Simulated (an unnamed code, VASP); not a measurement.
# Te (Tellurium): VASP beside the unnamed code

Aim: how closely do two programs agree when they are given the same cell, functional and k mesh? The structure shown is the end of the unnamed-code relaxation below.

Calculated with the unnamed code; plane waves, with VASP 6.6.1 beside it; LDA.

## 1. Set-up

It takes space group P3_121 (No. 152, trigonal). The conventional cell has a = 4.320 Å, b = 4.320 Å, c = 5.931 Å, α = 90.00°, β = 90.00°, γ = 120.00°. Nearest to Te lie 2 Te at 2.89 Å.

## 2. The unnamed code: relaxation, LDA

The unnamed code runs on its PAW soft_1 files.

This run makes the geometry at which the two programs are then compared.

The input, input.yaml:

```yaml
crystal:
  lattice:
    - [4.3057057872, 0.0, 0.0]
    - [-2.1528528936, 3.7288505929, 0.0]
    - [0.0, 0.0, 5.9685745666]
  atoms:
    - { symbol: Te, position: [0.2862315165, 0.0, 0.3333333333] }
    - { symbol: Te, position: [0.0, 0.2862315165, 0.6666666667] }
    - { symbol: Te, position: [0.7137684835, 0.7137684835, 0.0] }
kpoints:
  mp_grid: { grid: [12, 12, 8] }
hamiltonian:
  xc: lda
  pseudopotentials: { kind: paw, paw: { folder: soft_1 }, xc_functional: pbe }
scf:
  occupations: { method: methfessel_paxton, width: 0.2 }
output:
  forces: true
  stress: true
  eigenvalues: true
relax:
  adjacent_minimum: "off"
  f_tol: 0.001
  max_steps: 60
  cell: { stress_tol: 0.01, fix: [volume] }
```

Run with:

```console
$ dft run input.yaml --threads 4 --pin off --max-ram 10240MiB --backend cpu --events-out ev --progress --plain --runs-dir out
```

Numbers of over 12 decimals in the logs are rounded to 6 here.

What it wrote:

```text
Engine: dft, aarch64-unknown-linux-gnu
Pseudopotentials: kind: paw
Pseudopotential: Te, paw, valence charge 16, recommended cutoff 420 eV (normal), soft_1/Te.paw
Functional definition: SPW92
  exchange = slater_x
  correlation = pw_c
Crystal: 3 atoms, lattice volume = 95.827 Å³
Basis set: ecut = 420 eV, 1885 PW (Γ)
Bands: 29, of which v1, the nominal top of the filled ones, is band 24 counted from 1 (23 counted from 0)
Symmetry: 6 space group operations
Space group: P3121 (ITA 152), of the structure as read, at distance tolerance 4.6e-5 Å
k-points: 131 of 1152 (time reversal used)
Non-local potential: Te, projectors of the file, l = 0: 2, l = 1: 2, l = 2: 2, l = 3: 1
PAW form: soft (Blöchl's): semilocal exchange-correlation on the pseudo side does not see the compensation charge
PAW frozen core: Te, regenerated for the run's functional, and the local potential with it (the file was generated under x = pbe(κ = 0.804, μ = 0.219515), c = pbe(β = 0.066725))
PAW one-centre angular grid: Te, 590 points (default); XC on 64 Gauss nodes
Initial density: superposition of atomic densities (chi_scale 0.1, normalization cell)
Initial wavefunctions: pseudopotential atomic-orbital guess
Functional: x = slater, c = lda
SCF iter   1: F=—  HF=-20481.844946 eV  |F-HF|=—  |Δ(HF+E_count)|=         —  Δρ=1.42e-2  dr2=1.35e-1  ethr=3.10e-3  ⟨swp⟩=8.6  Hψ=18645  notcnv=0
preconditioner: auto → Resta (q_TF=auto, 2.431 Å⁻¹)  ε∞=4.4  [insulator: Δε(μ)=0.222 eV  Ē_g=8.730 eV  σ=0.200 eV  W_gap=0.61  n_scr=22 (ndim 8)  ℏωp=16.1 eV  f_vac=0.003  D(μ)=-0.05/eV (n_scr^D=0)  ε∞_Penn≈4.4]
SCF iter   2: F=—  HF=-20481.818239 eV  |F-HF|=—  |Δ(HF+E_count)|=   2.67e-2  S|Δr|=    0.00e0  Δρ=8.00e-3  dr2=4.28e-2  ethr=2.81e-4  ⟨swp⟩=1.1  Hψ=4876  notcnv=0
SCF iter   3: F=—  HF=-20481.808659 eV  |F-HF|=—  |Δ(HF+E_count)|=   9.58e-3  S|Δr|=    0.00e0  Δρ=7.04e-4  dr2=4.69e-4  ethr=8.91e-5  ⟨swp⟩=2.2  Hψ=5371  notcnv=0
SCF iter   4: F=—  HF=-20481.808699 eV  |F-HF|=—  |Δ(HF+E_count)|=   4.02e-5  S|Δr|=    0.00e0  Δρ=2.07e-4  dr2=4.77e-5  ethr=9.76e-7  ⟨swp⟩=2.6  Hψ=7360  notcnv=0
SCF iter   5: F=—  HF=-20481.808701 eV  |F-HF|=—  |Δ(HF+E_count)|=   2.10e-6  S|Δr|=    0.00e0  Δρ=6.71e-5  dr2=5.92e-6  ethr=9.93e-8  ⟨swp⟩=2.0  Hψ=5725  notcnv=0
SCF iter   6: F=—  HF=-20481.808701 eV  |F-HF|=—  |Δ(HF+E_count)|=   3.07e-8  S|Δr|=    0.00e0  Δρ=1.53e-5  dr2=2.14e-7  ethr=1.23e-8  ⟨swp⟩=3.0  Hψ=7042  notcnv=0
SCF iter   7: F=-20481.808701 eV  HF=-20481.808701 eV  |F-HF|=8.59e-10  |Δ(HF+E_count)|=   1.16e-7  S|Δr|=    0.00e0  Δρ=2.09e-6  dr2=4.06e-9  ethr=2.08e-10  ⟨swp⟩=9.4  Hψ=18703  notcnv=0
SCF 1 converged in 7 iterations: F = -20481.808701 eV  dr2 = 4.06e-9
  greatest PAW one-centre occupation: 0.999 electrons in one spin orbital (limit 2), on the Te atom at site 0 (counted from 0), in its partial waves of l = 2
relax step   1: F+E_penalty+E_count = -20481.80870095 eV  Δ(F+E_penalty+E_count) = +0.000e0 eV  max|allowed force component| = 6.991e-2 eV/Å  Δτ_max = 0.0000 Å  P = -1.107 GPa  Ω = 95.827 Å³  fix = [volume]  reactions: volume -1.107 GPa  (7 SCF iters, dr2 threshold 1.00e-7 eV, accepted)
[...]
relax step   2: F+E_penalty+E_count = -20481.81109223 eV  Δ(F+E_penalty+E_count) = -2.391e-3 eV  max|allowed force component| = 1.500e-2 eV/Å  Δτ_max = 0.0124 Å  P = -0.769 GPa  Ω = 95.827 Å³  energy of the carried Pulay correction = +9.238e-18 eV  fix = [volume]  reactions: volume -0.769 GPa  (4 SCF iters, dr2 threshold 3.00e-7 eV, accepted)
[...]
relax step   3: F+E_penalty+E_count = -20481.81118300 eV  Δ(F+E_penalty+E_count) = -9.077e-5 eV  max|allowed force component| = 1.351e-3 eV/Å  Δτ_max = 0.0035 Å  P = -0.682 GPa  Ω = 95.827 Å³  fix = [volume]  reactions: volume -0.682 GPa  (4 SCF iters, dr2 threshold 1.41e-8 eV, accepted)
[...]
relax step   4: F+E_penalty+E_count = -20481.81118361 eV  Δ(F+E_penalty+E_count) = -6.095e-7 eV  max|allowed force component| = 6.208e-6 eV/Å  Δτ_max = 0.0003 Å  P = -0.687 GPa  Ω = 95.827 Å³  energy of the carried Pulay correction = +2.771e-17 eV  fix = [volume]  reactions: volume -0.687 GPa  (4 SCF iters, dr2 threshold 1.14e-10 eV, accepted)
[...]
relax step   5: F+E_penalty+E_count = -20481.81118926 eV  Δ(F+E_penalty+E_count) = -5.649e-6 eV  max|allowed force component| = 1.060e-5 eV/Å  Δτ_max = 0.0000 Å  P = -0.687 GPa  Ω = 95.827 Å³  fix = [volume]  reactions: volume -0.687 GPa  stress off target by 1.26e-3 GPa on what of the cell is left free  SCF on the basis re-selected at this cell (its energy is not comparable with the rows above)  (5 SCF iters)
basis re-selected at this cell: Δ(F+E_penalty+E_count) = -5.649e-6 eV, ΔP = +0.000 GPa vs the last step (what re-selecting the basis moved, of the pressure what is left beyond the Pulay correction that the steps carried, after the strain that the cell walked since its last selection, with what the two solves' SCF thresholds leave and, on support functions, any second-order correction that the steps lacked; it is no m [...]
SCF converged after 5 iterations
Stability not checked: this state was not tested for a lower state beside it, because cold or Methfessel-Paxton smearing, or corrected tetrahedra, fill the levels in a way that the test cannot read (fill_not_monotonic; see scf.lower_state_search)
Free energy (F): -20481.811189 eV
Harris-Foulkes:  -20481.811189 eV  (|F-HF|=3.64e-12)
Internal energy: -20481.814416 eV  (E = F + TS)
E sigma→0 (E₀):  -20481.811996 eV
Entropy (-TS):   0.003226 eV (1.075 meV/atom)
Fermi energy:    9.476740 eV
Step filling:    the computed levels leave a gap of 0.0120 eV = 0.1 smearing widths at the electron count; against every level under it full and every level over it empty, smearing changes F+E_penalty+E_count by +0.399 meV and its σ→0 estimate by -0.408 meV
--- Per-component energies (eV) ---
  E_band       = -770.715985
  E_kinetic    = 519.683369
  E_local      = -4741.421597  (includes V_loc(G=0)·N_el)
  E_nonlocal   = 210.506844
  E_hartree    = 2366.683909
  E_xc         = -367.568931
  E_vxc        = -309.422093  (∫ρ·V_xc dr)
  E_paw        = -13549.566781  (= ΣΔE_a)
  E_vpaw       = -1183.430556  (= ΣTr[D̂ρ^β])
  E_aug_tail   = 0.000211  (compensation charges beyond the density's cutoff)
  E_ewald      = -4922.167365
  E_core_change = 2.035927  (= ΣΔE_core)
  E_smearing   = 0.003226  (= −TS)
  E_closure    = 0.000000  (closes the sum)
  Σ components = -20481.811189   (vs F -20481.811189, Δ=0.00e0)
--- Forces (eV/Å), atoms counted from 1 ---
  atom   1  Te    -0.00001060     0.00000000     0.00000000
  atom   2  Te     0.00000530    -0.00000918    -0.00000000
  atom   3  Te     0.00000530     0.00000918     0.00000000
  max |Σ_I F_I| component: 5.55e-17 eV/Å
--- Stress (GPa, compression-positive) ---
       -0.686627      -0.000000      -0.000000
        0.000000      -0.686627      -0.000000
       -0.000000       0.000000      -0.688515
  P = ⅓ Tr σ = -0.6873 GPa (-6.873 kbar)
--- Band table (eV; the first three rows and the last of 131) ---
  k-point 0: bands = [... 20 lower, 6.7667, 7.6288, 7.6288, 8.2998, 10.4023, 10.4023, 11.0628, 14.2964, ... 1 higher]
  k-point 1: bands = [... 20 lower, 6.9154, 7.6950, 7.7739, 8.3228, 10.2639, 10.2957, 10.8897, 13.8737, ... 1 higher]
  k-point 2: bands = [... 20 lower, 6.8965, 7.8655, 8.0742, 8.3898, 9.9703, 10.0379, 10.4810, 13.4927, ... 1 higher]
  k-point 130: bands = [... 20 lower, 3.9939, 8.5292, 9.4224, 9.4224, 9.4345, 10.3831, 10.3831, 15.4390, ... 1 higher]
--- Relaxed structure (4 steps of the walk, 4 accepted, 1 SCFs on fresh bases) ---
  F+E_penalty+E_count = -20481.81118926 eV   max|allowed force component| = 1.060e-5 eV/Å   (the final SCF, on the basis selected at the relaxed cell)
  cell:  # Å, volume = 95.8275 Å³
    - [4.319505, 0, -5.090444474401391e-19]
    - [-2.159753, 3.740801, 2.5452222372006705e-19]
    - [-7.056380283361101e-19, 0, 5.930501]
  atoms:
    - { symbol: Te, position: [0.282627, 0, 0.333333] }
    - { symbol: Te, position: [-2.764666837966951e-17, 0.282627, 0.666667] }
    - { symbol: Te, position: [0.717373, 0.717373, 0] }
```

It took 33 s on 4 threads of Arm Neoverse V2, shared host; peak memory 0.56 GiB.

## 3. VASP: single point, LDA, pair 1

The same cell, functional (in two slightly different forms), mesh and smearing now go to VASP, with its own data sets.

Lines of VASP's logs that name or quote its potential files are left out.

The input, INCAR:

```
SYSTEM = Te
PREC = Accurate
ENCUT = 500
EDIFF = 1E-06
NELM = 120
ISMEAR = 1
SIGMA = 0.2
LREAL = .FALSE.
ALGO = Normal
GGA = CA
NBANDS = 15
LORBIT = 11
LWAVE = .FALSE.
LCHARG = .FALSE.
ISIF = 2
LASPH = .TRUE.
GGA_COMPAT = .FALSE.
KPAR = 2
```

The input, POSCAR:

```
Te
1.0
    4.3195050180      0.0000000000      0.0000000000
   -2.1597525090      3.7408010774      0.0000000000
    0.0000000000      0.0000000000      5.9305006761
Te
3
Direct
    0.2826265254      0.0000000000      0.3333333333
    0.0000000000      0.2826265254      0.6666666667
    0.7173734746      0.7173734746      0.0000000000
```

The input, KPOINTS:

```
Automatic mesh
0
Gamma
12 12 8
0 0 0
```

PAW data sets: Te (LDA family, release 64).

Run with:

```console
$ mpirun -np 2 vasp_std
```

What it wrote:

```text
[banner, memory and clock lines left out]
running    2 mpi-ranks, on    1 nodes
 distrk:  each k-point on    1 cores,    2 groups
 distr:  one band on    1 cores,    1 groups

 POSCAR found type information on POSCAR Te
 POSCAR found :  1 types and       3 ions
 LDA part: xc-table for (Slater(with rela. corr.)+CA(PZ))
 , standard interpolation
 POSCAR, INCAR and KPOINTS ok, starting setup
 FFT: planning ... GRIDC
 FFT: planning ... GRID_SOFT
 FFT: planning ... GRID
 WAVECAR not read
 entering main loop
       N       E                     dE             d eps       ncg     rms          rms(c)
DAV:   1     0.725512975054E+02    0.72551E+02   -0.63969E+03  3930   0.936E+02
DAV:   2    -0.652411239645E+01   -0.79075E+02   -0.75224E+02  5364   0.140E+02
DAV:   3    -0.113597171478E+02   -0.48356E+01   -0.48038E+01  4686   0.396E+01
DAV:   4    -0.114442095311E+02   -0.84492E-01   -0.84470E-01  5708   0.620E+00
DAV:   5    -0.114455768693E+02   -0.13673E-02   -0.13673E-02  5052   0.693E-01    0.131E+01
DAV:   6    -0.114184557564E+02    0.27121E-01   -0.14446E-02  4945   0.703E-01    0.818E+00
DAV:   7    -0.114083123513E+02    0.10143E-01   -0.30000E-02  4483   0.971E-01    0.284E-01
DAV:   8    -0.114077652047E+02    0.54715E-03   -0.49318E-03  4469   0.409E-01    0.140E-01
DAV:   9    -0.114077787235E+02   -0.13519E-04   -0.14469E-04  5436   0.840E-02    0.768E-02
DAV:  10    -0.114077748357E+02    0.38878E-05   -0.13038E-05  4904   0.224E-02    0.808E-03
DAV:  11    -0.114077743167E+02    0.51898E-06   -0.22024E-06  4153   0.919E-03
   1 F= -.11407774E+02 E0= -.11408731E+02  d E =0.286866E-02
```

Parts of OUTCAR (step 3):

```text
ion  position               nearest neighbor table
   1  0.283  0.000  0.333-   3 2.89   2 2.89   3 3.35   3 3.35   2 3.35   2 3.35
   2  0.000  0.283  0.667-   3 2.89   1 2.89   3 3.35   3 3.35   1 3.35   1 3.35
   3  0.717  0.717  0.000-   1 2.89   2 2.89   1 3.35   2 3.35   2 3.35   1 3.35

  LATTYP: Found a hexagonal cell.
 ALAT       =     4.3195050180
 C/A-ratio  =     1.3729583949

 Subroutine GETGRP returns: Found  6 space group operations
 (whereof  2 operations were pure point group operations)

The static configuration has the point symmetry C_2 .
 The point group associated with its full space group is D_3 .

 Found    131 irreducible k-points:

   k-points           NKPTS =    131   k-points in BZ     NKDIM =    131   number of bands    NBANDS=     15

   dimension x,y,z NGX =    32 NGY =   32 NGZ =   48
   dimension x,y,z NGXF=    64 NGYF=   64 NGZF=   96

   ENCUT  =  500.0 eV  36.75 Ry    6.06 a.u.   7.88  7.88 10.81*2*pi/ulx,y,z

   NELECT =      18.0000    total number of electrons

 k-points in reciprocal lattice and weights: Automatic mesh
   0.00000000  0.00000000  0.00000000       0.001
   0.08333333 -0.00000000  0.00000000       0.005
   0.16666667 -0.00000000  0.00000000       0.005
   0.25000000  0.00000000  0.00000000       0.005
   0.33333333 -0.00000000  0.00000000       0.005
   0.41666667 -0.00000000  0.00000000       0.005
   0.50000000  0.00000000  0.00000000       0.003
   0.08333333  0.08333333  0.00000000       0.005
   0.16666667  0.08333333  0.00000000       0.010
[...]
0.33333333  0.25000000  0.50000000       0.010
   0.33333333  0.33333333  0.50000000       0.002

 average (electrostatic) potential at core
       1 -89.1770       2 -89.1770       3 -89.1770

 E-fermi :   6.5584

 k-point     1 :       0.0000    0.0000    0.0000
  band No.  band energies     occupation
    ...
      5       3.9621      2.00000
      6       3.9621      2.00000
      7       4.8126      2.00000
      8       4.8126      2.00000
      9       5.4852      2.00000
     10       7.5815     -0.00000
     11       7.5815     -0.00000
     12       8.2454     -0.00000
     13      11.4057      0.00000
     14      11.4057      0.00000
    ...

 k-point     2 :       0.0833   -0.0000    0.0000
  band No.  band energies     occupation
    ...
      5       3.5724      2.00000
      6       3.7491      2.00000
      7       5.0887      2.00000
      8       5.2960      2.00000
      9       5.7963      2.00000
     10       7.3015     -0.00000
     11       7.5150     -0.00000
     12       8.1014     -0.00000
     13      11.2228      0.00000
     14      11.3721      0.00000
    ...

 k-point     3 :       0.1667   -0.0000    0.0000
  band No.  band energies     occupation
    ...
      5       3.0255      2.00000
      6       3.3948      2.00000
      7       5.4644      2.00000
      8       5.6229      2.00000
      9       5.9287      2.00008
     10       7.2768     -0.00000
     11       7.3736     -0.00000
     12       7.9219     -0.00000
     13      10.6221      0.00000
     14      11.4573      0.00000
    ...

  Total       -0.3615321     -0.3615321     -0.3261830     -0.0000000      0.0000000      0.0000000
  in kB       -6.0445987     -6.0445987     -5.4535835     -0.0000000      0.0000000      0.0000000
  external PRESSURE =      -5.8475936 kB  Pullay stress =       0.0000000 kB

  energy-cutoff  :      500.00
  volume of cell :       95.83
      direct lattice vectors                 reciprocal lattice vectors
     4.319505018  0.000000000  0.000000000     0.231508007  0.133661210  0.000000000
    -2.159752509  3.740801077  0.000000000     0.000000000  0.267322421  0.000000000
     0.000000000  0.000000000  5.930500676     0.000000000  0.000000000  0.168619827

 POSITION                                       TOTAL-FORCE (eV/Angst)
 -----------------------------------------------------------------------------------
      1.22081      0.00000      1.97683         0.026974      0.000000      0.000000
     -0.61040      1.05725      3.95367        -0.013487      0.023360      0.000000
      1.54935      2.68355      0.00000        -0.013487     -0.023360     -0.000000
 -----------------------------------------------------------------------------------
    total drift:                                0.000000     -0.000000      0.000000

  FREE ENERGIE OF THE ION-ELECTRON SYSTEM (eV)
  ---------------------------------------------------
  free  energy   TOTEN  =       -11.4077743167 eV

  energy  without entropy=      -11.4106429760  energy(sigma->0) =      -11.40873054

 total charge
# of ion       s       p       d       tot
------------------------------------------
    1        1.444   1.816   0.049   3.309
    2        1.444   1.816   0.049   3.309
    3        1.444   1.816   0.049   3.309
--------------------------------------------------
tot          4.333   5.447   0.148   9.928

[... 3 further parts left out ...]
```

The run ends at a pressure of -0.58 GPa, with forces up to 0.027 eV/Å.

## 4. Side by side

Known differences besides the potentials themselves: the two LDA forms differ slightly; the data sets hold 48 valence electrons in the unnamed code (on its PAW soft_1 files) and 18 in VASP; the cutoff is 420 eV in the unnamed code and 500 eV in VASP; VASP's log shows a relativistic correction to its local exchange, the unnamed code's none; the unnamed code's pressure holds a Pulay correction, VASP's none. Total energies have different zeros and are not compared.

Compared:

```csv
quantity,unnamed code,VASP,difference
pressure (GPa),-0.69,-0.58,-0.10
```

The largest component of a force difference here is 27 meV/Å.

## 5. The unnamed code: relaxation, LDA

This run makes the geometry at which the two programs are then compared. The cell compared in this pair holds 97.71 Å³, against 95.83 Å³ for the pair before.

The structure compared here is the end of the unnamed-code relaxation.

input.yaml, the sections that differ from step 2:

```yaml
crystal:
  lattice:
    - [4.3475545379, 0.0, 0.0]
    - [-2.1737772689, 3.7650926741, 0.0]
    - [0.0, 0.0, 5.9690114999]
  atoms:
    - { symbol: Te, position: [0.2826265254, 0.0, 0.3333333333] }
    - { symbol: Te, position: [0.0, 0.2826265254, 0.6666666667] }
    - { symbol: Te, position: [0.7173734746, 0.7173734746, 0.0] }
# kpoints, hamiltonian, scf, output, relax: as in step 2
```

Run with:

```console
$ dft run input.yaml --threads 4 --pin off --max-ram 10240MiB --backend cpu --events-out ev --progress --plain --runs-dir out
```

What it wrote:

```text
[...]
Crystal: 3 atoms, lattice volume = 97.706 Å³
Basis set: ecut = 420 eV, 1945 PW (Γ)
Bands: 29, of which v1, the nominal top of the filled ones, is band 24 counted from 1 (23 counted from 0)
Symmetry: 6 space group operations
[...]
k-points: 131 of 1152 (time reversal used)
[...]
--- Relaxed structure (4 steps of the walk, 4 accepted, 1 SCFs on fresh bases) ---
[...]
cell:  # Å, volume = 97.7064 Å³
    - [4.361943, -2.896286690495829e-11, 0]
    - [-2.180971, 3.777553, 0]
    - [0, 0, 5.929698]
  atoms:
    - { symbol: Te, position: [0.279038, 6.156545509586708e-19, 0.333333] }
    - { symbol: Te, position: [-2.7755575615628914e-17, 0.279038, 0.666667] }
    - { symbol: Te, position: [0.720962, 0.720962, 0] }
[key lines of the parts left out:]
SCF converged after 5 iterations
Free energy (F): -20481.799663 eV
Fermi energy:    9.202556 eV
P = ⅓ Tr σ = -1.2611 GPa (-12.611 kbar)
```

Wall time 39 s (4 threads of Arm Neoverse V2, shared host); peak memory 0.56 GiB.

## 6. VASP: single point, LDA, pair 2

The same cell, functional (in two slightly different forms), mesh and smearing now go to VASP, with its own data sets.

INCAR is that of step 3.

The input, POSCAR:

```
Te
1.0
    4.3619427738      0.0000000000      0.0000000000
   -2.1809713869      3.7775532520      0.0000000000
    0.0000000000      0.0000000000      5.9296978714
Te
3
Direct
    0.2790382617      0.0000000000      0.3333333333
    0.0000000000      0.2790382617      0.6666666667
    0.7209617383      0.7209617383      0.0000000000
```

KPOINTS is that of step 3.

Run with:

```console
$ mpirun -np 2 vasp_std
```

What it wrote:

```text
[... set-up lines as in an earlier step ...]
 entering main loop
       N       E                     dE             d eps       ncg     rms          rms(c)
DAV:   1     0.722500855479E+02    0.72250E+02   -0.64053E+03  3930   0.933E+02
DAV:   2    -0.646836280614E+01   -0.78718E+02   -0.74908E+02  5288   0.140E+02
DAV:   3    -0.113477425498E+02   -0.48794E+01   -0.48360E+01  4602   0.396E+01
DAV:   4    -0.114359288987E+02   -0.88186E-01   -0.88131E-01  5803   0.630E+00
[...]
DAV:   9    -0.113959274280E+02   -0.15862E-04   -0.16713E-04  5477   0.905E-02    0.764E-02
DAV:  10    -0.113959232608E+02    0.41671E-05   -0.15509E-05  4945   0.245E-02    0.801E-03
DAV:  11    -0.113959227966E+02    0.46418E-06   -0.22313E-06  4111   0.938E-03
   1 F= -.11395923E+02 E0= -.11396772E+02  d E =0.254790E-02
```

Parts of OUTCAR (step 6):

```text
  Total       -0.7213497     -0.7213497     -0.6847810     -0.0000000      0.0000000     -0.0000000
  in kB      -11.8285991    -11.8285991    -11.2289508     -0.0000000      0.0000000     -0.0000000
  external PRESSURE =     -11.6287163 kB  Pullay stress =       0.0000000 kB

 POSITION                                       TOTAL-FORCE (eV/Angst)
 -----------------------------------------------------------------------------------
      1.21715      0.00000      1.97657         0.027994      0.000000      0.000000
     -0.60857      1.05408      3.95313        -0.013997      0.024244      0.000000
      1.57240      2.72347      0.00000        -0.013997     -0.024244      0.000000
 -----------------------------------------------------------------------------------
    total drift:                               -0.000000     -0.000000      0.000000

  FREE ENERGIE OF THE ION-ELECTRON SYSTEM (eV)
  ---------------------------------------------------
  free  energy   TOTEN  =       -11.3959227966 eV

  energy  without entropy=      -11.3984706941  energy(sigma->0) =      -11.39677210

[... 1 part as in an earlier step ...]

[... 2 further parts left out ...]
[key lines of the parts left out:]
E-fermi :   6.3147
```

The run ends at a pressure of -1.16 GPa, with forces up to 0.028 eV/Å.

(Part 1 of 2 ends here.)

[Lines on the potential files, build, host, timing and source positions are cut from VASP's logs without a mark.]

[Logs are printed without paths, hosts, clocks, repeated set-up lines and the standing remarks that a program may print on its own settings, such as how far it seeks lower states.]

[Hosts, paths, dates, database ids (printed as entryN), source tags and the programs' standing remarks are cut or masked in the printed files.]

[VASP runs that did not converge can be left out without a line of their own.]
